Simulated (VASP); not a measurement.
# TaTiSe4 (I-42m) in VASP: notebook

The runs below take TaTiSe4 through single point, with PBE.

Everything below comes from runs of VASP 6.6.1. Logs are shortened: lines on timing, memory, paths and dates and some standing lists are left out, and cuts for length are marked.

## Step 1: The cell of the first run

The structure is tetragonal, space group I-42m (No. 121). The conventional cell has a = 5.444 Å, b = 5.444 Å, c = 13.173 Å, α = 90.00°, β = 90.00°, γ = 90.00°. Ti (site symmetry -42m) has 4 Se at 2.44 Å within 3.2 Å. Ta (site symmetry -42m) has 4 Se at 2.43 Å within 3.2 Å. Se (site symmetry m) has 1 Ta at 2.43 Å and 1 Ti at 2.44 Å within 3.2 Å.

## Step 2: Single point, PBE

File INCAR:

```
SYSTEM = TaTiSe4
ALGO = Normal
EDIFF = 1E-7
ENCUT = 520
GGA = PE
ISIF = 2
ISMEAR = 0
LASPH = .True.
LCHARG = .False.
LREAL = .False.
LWAVE = .False.
NBANDS = 32
NELM = 100
PREC = Accurate
SIGMA = 0.1
```

File KPOINTS:

```
k-points
0
Gamma
  10 10 10
  0 0 0
```

File POSCAR:

```
TaTiSe4
1.0
   -2.7217793766      2.7217793766      6.5865508480
    2.7217793766     -2.7217793766      6.5865508480
    2.7217793766      2.7217793766     -6.5865508480
Ti Ta Se
1 1 4
Direct
    0.0000000000      0.0000000000      0.0000000000
    0.5000000000      0.5000000000      0.0000000000
    0.6354740894      0.6354740894      0.4981646784
    0.8626905890      0.3645259106      0.0000000000
    0.1373094110      0.1373094110      0.5018353216
    0.3645259106      0.8626905890      0.0000000000
```

Potentials or basis: VASP PAW PBE potentials, release 64 (Ti_sv, Ta_pv, Se).

Started as:

```
$ cat potpaw_PBE.64/Ti_sv/POTCAR potpaw_PBE.64/Ta_pv/POTCAR potpaw_PBE.64/Se/POTCAR > POTCAR
$ mpirun -np 1 vasp_std > vasp.out
```

OUTCAR:

```text
SYSTEM = TaTiSe4
   EDIFF = 1E-7
   ENCUT = 520
   GGA = PE
   ISIF = 2
   ISMEAR = 0
   LASPH = .True.
   LREAL = .False.
   NELM = 100
   PREC = Accurate

 ion  position               nearest neighbor table
   1  0.000  0.000  0.000-   3 2.44   4 2.44   6 2.44   5 2.44
   2  0.500  0.500  0.000-   3 2.43   4 2.43   6 2.43   5 2.43
   3  0.635  0.635  0.498-   2 2.43   1 2.44
   4  0.863  0.365  0.000-   2 2.43   1 2.44
   5  0.137  0.137  0.502-   2 2.43   1 2.44
   6  0.365  0.863  0.000-   2 2.43   1 2.44

  LATTYP: Found a body centered tetragonal cell.
 ALAT       =     5.4435587532
 C/A-ratio  =     2.4199429625

  Lattice vectors:

 A1 = (  -2.7217793766,   2.7217793766,   6.5865508480)
 A2 = (   2.7217793766,  -2.7217793766,   6.5865508480)
 A3 = (   2.7217793766,   2.7217793766,  -6.5865508480)

Analysis of symmetry for initial positions (statically):
=====================================================================
 Subroutine PRICEL returns:
 Original cell was already a primitive cell.

 Routine SETGRP: Setting up the symmetry group for a
 body centered tetragonal supercell.

 Subroutine GETGRP returns: Found  8 space group operations
 (whereof  8 operations were pure point group operations)
 out of a pool of 16 trial point group operations.

The static configuration has the point symmetry D_2d.

Analysis of symmetry for dynamics (positions and initial velocities):
=====================================================================
 Subroutine PRICEL returns:
 Original cell was already a primitive cell.

 Routine SETGRP: Setting up the symmetry group for a
 body centered tetragonal supercell.

 Subroutine GETGRP returns: Found  8 space group operations
 (whereof  8 operations were pure point group operations)
 out of a pool of 16 trial point group operations.

The dynamic configuration has the point symmetry D_2d.

 Subroutine INISYM returns: Found  8 space group operations
 (whereof  8 operations are pure point group operations),
 and found     1 'primitive' translations

----------------------------------------------------------------------------------------

                                     Primitive cell

  volume of cell :     195.1749

  direct lattice vectors                    reciprocal lattice vectors
    -2.721779377  2.721779377  6.586550848     0.000000000  0.183703354  0.075912266
     2.721779377 -2.721779377  6.586550848     0.183703354  0.000000000  0.075912266
     2.721779377  2.721779377 -6.586550848     0.183703354  0.183703354  0.000000000

  length of vectors
     7.628814982  7.628814982  7.628814982     0.198770205  0.198770205  0.259795775

  position of ions in fractional coordinates (direct lattice)
     0.000000000  0.000000000  0.000000000
     0.500000000  0.500000000  0.000000000
     0.635474089  0.635474089  0.498164678
     0.862690589  0.364525911  0.000000000
     0.137309411  0.137309411  0.501835322
     0.364525911  0.862690589  0.000000000

  ion indices of the primitive-cell ions
   primitive index   ion index
                 1           1
                 2           2
                 3           3
                 4           4
                 5           5
                 6           6

----------------------------------------------------------------------------------------

 KPOINTS: k-points

Automatic generation of k-mesh.
 Grid dimensions read from file:
 generate k-points for:   10   10   10

 Generating k-lattice:

  Cartesian coordinates                     Fractional coordinates (reciprocal lattice)
     0.000000000  0.018370335  0.007591227     0.100000000  0.000000000  0.000000000
     0.018370335  0.000000000  0.007591227     0.000000000  0.100000000  0.000000000
     0.018370335  0.018370335  0.000000000     0.000000000  0.000000000  0.100000000

  Length of vectors
     0.019877020  0.019877020  0.025979577

  Shift w.r.t. Gamma in fractional coordinates (k-lattice)
     0.000000000  0.000000000  0.000000000

 Subroutine IBZKPT returns following result:
 ===========================================

 Found    102 irreducible k-points:

 Following reciprocal coordinates:
            Coordinates               Weight
  0.000000  0.000000  0.000000      1.000000
  0.100000  0.000000 -0.000000      8.000000
  0.200000  0.000000 -0.000000      8.000000
  0.300000  0.000000 -0.000000      8.000000
  0.400000  0.000000 -0.000000      8.000000
  0.500000  0.000000 -0.000000      4.000000
[... 16 lines left out ...]
  0.300000  0.300000 -0.000000      8.000000
  0.400000  0.300000 -0.000000     16.000000
 [... further k-points ...]
   k-points           NKPTS =    102   k-points in BZ     NKDIM =    102   number of bands    NBANDS=     32
   number of dos      NEDOS =    301   number of ions     NIONS =      6
   total plane-waves  NPLWV = 216000
   dimension x,y,z NGX =    60 NGY =   60 NGZ =   60
   dimension x,y,z NGXF=   120 NGYF=  120 NGZF=  120
   ions per type =               1   1   4
   NGX,Y,Z   is equivalent  to a cutoff of  13.08, 13.08, 13.08 a.u.
   NGXF,Y,Z  is equivalent  to a cutoff of  26.15, 26.15, 26.15 a.u.
 SYSTEM =  TaTiSe4
   PREC   = accura    normal or accurate (medium, high low for compatibility)
   ISTART =      0    job   : 0-new  1-cont  2-samecut
   ICHARG =      2    charge: 1-file 2-atom 10-const
   ISPIN  =      1    spin polarized calculation?
   LNONCOLLINEAR =      F non collinear calculations
   LSORBIT =      F    spin-orbit coupling
   LASPH  =      T    aspherical Exc in radial PAW
   ENCUT  =  520.0 eV  38.22 Ry    6.18 a.u.  14.18 14.18 14.18*2*pi/ulx,y,z
   NELM   =    100;   NELMIN=  2; NELMDL= -5     # of ELM steps
   EDIFF  = 0.1E-06   stopping-criterion for ELM
   LREAL  =      F    real-space projection
   EDIFFG = 0.1E-05   stopping-criterion for IOM
   NSW    =      0    number of steps for IOM
   IBRION =     -1    ionic relax: 0-MD 1-quasi-New 2-CG
   NFREE  =      0    steps in history (QN), initial steepest desc. (CG)
   ISIF   =      2    stress and relaxation
   ISYM   =      2    0-nonsym 1-usesym 2-fastsym
   POTIM  = 0.5000    time-step for ionic-motion
   TEBEG  =    0.0;   TEEND  =   0.0 temperature during run
   PSTRESS=    0.0 pullay stress
   NELECT =      47.0000    total number of electrons
   NUPDOWN=      -1.0000    fix difference up-down
   EMIN   =  10.00;   EMAX   =-10.00  energy-range for DOS
   EFERMI =   0.00;   METHOD = LEGACY
   ISMEAR =     0;   SIGMA  =   0.10  broadening in eV -4-tet -1-fermi 0-gaus
   EFERMI_NEDOS =   21; number of points for ismear=-14 and -15
   IALGO  =     38    algorithm
   IMIX   =      4    mixing-type and parameters
     AMIX     =   0.40;   BMIX     =  1.00
     AMIX_MAG =   1.60;   BMIX_MAG =  1.00
  volume/ion in A,a.u.               =      32.53       219.52
  Fermi-wavevector in a.u.,A,eV,Ry     =   1.018512  1.924709 14.114231  1.037367
  Thomas-Fermi vector in A             =   2.151974
   LORBIT       =      0    0 simple, 1 ext, 2 COOP (PROOUT), +10 PAW based schemes
   GGA     = PE    functional components
   LHFCALC =     F    Hartree Fock is set to
   AEXX    =    0.0000 exact exchange contribution
   IVDW    =     0    specifies the selected vdW correction
   LEPSILON=     F    determine dielectric tensor
   LRPA    =     F    only Hartree local field effects (RPA)
 non-spin polarized calculation
 Gauss-broadening in eV      SIGMA  =   0.10
  energy-cutoff  :      520.00
  volume of cell :      195.17
 maximum number of plane-waves:      5284
 NGX is ok and might be reduce to    60
   NGX = 29   NGY = 29   NGZ = 29

 number of electron      46.9999998 magnetization

 Free energy of the ion-electron system (eV)
  ---------------------------------------------------
  ext. energy  EPLUGINS =         0.00000000
  ---------------------------------------------------
  free energy    TOTEN  =       -37.46318997 eV

  energy without entropy =      -37.43808412  energy(sigma->0) =      -37.45063704

 E-fermi :   1.9313     XC(G=0):  -8.0772

 val. band max:        1.9249253109   @ k =  -0.1000  -0.2000   0.1000
 cond. band min:       1.9326475804   @ k =  -0.2000  -0.3000   0.2000
 fundamental gap:      0.0077222696
 Fermi energy:         1.9313161118

 k-point     1 :       0.0000    0.0000    0.0000
  band No.  band energies     occupation
      1     -56.0039      2.00000
      2     -33.7453      2.00000
      3     -33.7084      2.00000
      4     -33.7084      2.00000
      5     -32.2749      2.00000
      6     -32.2749      2.00000
[... 24 lines left out ...]
     31       3.8441      0.00000
     32       4.6219      0.00000

 k-point     2 :       0.1000    0.0000   -0.0000
  band No.  band energies     occupation
      1     -56.0039      2.00000
      2     -33.7453      2.00000
      3     -33.7084      2.00000
      4     -33.7084      2.00000
      5     -32.2749      2.00000
      6     -32.2749      2.00000
[... 24 lines left out ...]
     31       3.8160      0.00000
     32       4.6813      0.00000

 k-point     3 :       0.2000    0.0000   -0.0000
  band No.  band energies     occupation
      1     -56.0039      2.00000
      2     -33.7453      2.00000
      3     -33.7084      2.00000
      4     -33.7083      2.00000
      5     -32.2751      2.00000
      6     -32.2750      2.00000
[... 24 lines left out ...]
     31       3.7973      0.00000
     32       4.7375      0.00000

 k-point     4 :       0.3000    0.0000   -0.0000
  band No.  band energies     occupation
      1     -56.0039      2.00000
      2     -33.7453      2.00000
      3     -33.7084      2.00000
      4     -33.7082      2.00000
      5     -32.2752      2.00000
      6     -32.2750      2.00000
[... 24 lines left out ...]
     31       4.0858      0.00000
     32       4.6752      0.00000

 k-point     5 :       0.4000    0.0000   -0.0000
  band No.  band energies     occupation
      1     -56.0039      2.00000
      2     -33.7453      2.00000
      3     -33.7085      2.00000
      4     -33.7082      2.00000
      5     -32.2753      2.00000
      6     -32.2751      2.00000
[... 584 lines left out ...]
     31       4.4133      0.00000
     32       4.7387      0.00000

 k-point    22 :      -0.2000    0.2000    0.0000
  band No.  band energies     occupation
      1     -56.0039      2.00000
      2     -33.7453      2.00000
      3     -33.7085      2.00000
      4     -33.7083      2.00000
      5     -32.2752      2.00000
      6     -32.2749      2.00000
[... 24 lines left out ...]
     31       4.1032      0.00000
     32       4.8450      0.00000

 k-point    23 :       0.3000    0.3000   -0.0000
  band No.  band energies     occupation
      1     -56.0039      2.00000
      2     -33.7452      2.00000
      3     -33.7086      2.00000
      4     -33.7084      2.00000
      5     -32.2752      2.00000
      6     -32.2750      2.00000
[... 24 lines left out ...]
     31       4.4713      0.00000
     32       4.5627      0.00000

 k-point    24 :       0.4000    0.3000   -0.0000
  band No.  band energies     occupation
      1     -56.0039      2.00000
      2     -33.7452      2.00000
      3     -33.7086      2.00000
      4     -33.7085      2.00000
      5     -32.2752      2.00000
      6     -32.2750      2.00000
[... 24 lines left out ...]
     31       4.2940      0.00000
     32       4.6174      0.00000

 [... further k-points ...]

------------------------ aborting loop because EDIFF is reached ----------------------------------------

  FORCE on cell =-STRESS in cart. coord.  units (eV):
  Direction    XX          YY          ZZ          XY          YZ          ZX
  --------------------------------------------------------------------------------------
  -------------------------------------------------------------------------------------
  Total        0.1261237      0.1261237      0.1715863      0.0000000      0.0000000      0.0000000
  in kB        1.0353406      1.0353406      1.4085405      0.0000000      0.0000000      0.0000000
  external PRESSURE =       1.1597406 kB  Pullay stress =       0.0000000 kB

 VOLUME and BASIS-vectors are now :
 -----------------------------------------------------------------------------
  energy-cutoff  :      520.00
  volume of cell :      195.17
      direct lattice vectors                 reciprocal lattice vectors
    -2.721779377  2.721779377  6.586550848     0.000000000  0.183703354  0.075912266
     2.721779377 -2.721779377  6.586550848     0.183703354  0.000000000  0.075912266
     2.721779377  2.721779377 -6.586550848     0.183703354  0.183703354  0.000000000

 POSITION                                       TOTAL-FORCE (eV/Angst)
 -----------------------------------------------------------------------------------
      0.00000      0.00000      0.00000        -0.000000      0.000000      0.000000
      0.00000      0.00000      6.58655        -0.000000      0.000000      0.000000
      1.35589      1.35589      5.08998         0.007281      0.007281     -0.026110
     -1.35589      1.35589      8.08312        -0.007281      0.007281      0.026110
      1.36589      1.36589     -1.49657        -0.007281     -0.007281     -0.026110
      1.35589     -1.35589      8.08312         0.007281     -0.007281      0.026110
 -----------------------------------------------------------------------------------
    total drift:                                0.000001      0.000001      0.000001

  FREE ENERGIE OF THE ION-ELECTRON SYSTEM (eV)
  ---------------------------------------------------
  free  energy   TOTEN  =       -37.4631899671 eV

  energy  without entropy=      -37.4380841208  energy(sigma->0) =      -37.45063704
```

Run time: 8.8 min. Hardware: 1 thread of Intel Xeon 6975P-C (Granite Rapids), shared host; peak memory 0.92 GiB.

Results:

- Free energy: -37.4632 eV
- Pressure: 0.1 GPa
- Largest force: 0.028 eV/Å
- Band gap on the k mesh: zero (an odd number of electrons rules out a gap without spin polarisation)

Forces on the atoms (eV/Å):
```
Ti   0.000  0.000  0.000
Ta   0.000  0.000  0.000
Se   0.007  0.007 -0.026
Se  -0.007  0.007  0.026
Se  -0.007 -0.007 -0.026
Se   0.007 -0.007  0.026
```

Caveat: spin-orbit coupling is left out, which moves the levels of the heavy elements.

## Step 3: Single point, PBE

File INCAR:

```
  ALGO = Normal
  EDIFF = 1E-6
  ENCUT = 520
  GGA = PE
  ISIF = 2
  ISMEAR = 0
  LASPH = True
  LCHARG = False
  LREAL = False
  LWAVE = False
  NBANDS = 32
  NELM = 100
  PREC = Accurate
  SIGMA = 0.1
```

File KPOINTS:

```
k-points
0
Gamma
  10 10 10
```

POSCAR is that of step 2.

Potentials or basis: VASP PAW PBE potentials, release 64 (Ti_sv, Ta_pv, Se).

Started as:

```
$ cat potpaw_PBE.64/Ti_sv/POTCAR potpaw_PBE.64/Ta_pv/POTCAR potpaw_PBE.64/Se/POTCAR > POTCAR
$ mpirun -np 1 vasp_std > vasp.out
```

Wall time 8.2 min (1 thread of Intel Xeon 6975P-C (Granite Rapids), shared host); peak memory 0.93 GiB.

It converged, with:

```yaml
Free_energy: -37.4632 eV
Pressure: 0.1 GPa
Largest_force: 0.028 eV/Å
Band_gap_on_the_k_mesh: zero (an odd number of electrons rules out a gap without spin polarisation)
```

Forces in eV/Å, atoms in the order of the input:
```
Ti   0.000  0.000  0.000
Ta   0.000  0.000  0.000
Se   0.007  0.007 -0.026
Se  -0.007  0.007  0.026
Se  -0.007 -0.007 -0.026
Se   0.007 -0.007  0.026
```

Levels at points of the mesh, in eV from the Fermi level:
```
           k point  band 22  band 23  band 24  band 25  band 26  band 27
(0.00, 0.00, 0.00)    -1.38    -1.38    -0.04    -0.04     0.22     0.49
(0.50, 0.00, 0.00)    -2.01    -1.94    -0.07     0.04     0.78     0.89
(0.50, 0.50, 0.00)    -2.09    -1.60     0.54     0.57     1.22     1.42
(0.50, 0.50, 0.50)    -1.31    -1.31    -0.01    -0.01     0.32     0.49
```

Caveat: spin-orbit coupling is left out, which moves the levels of the heavy elements.
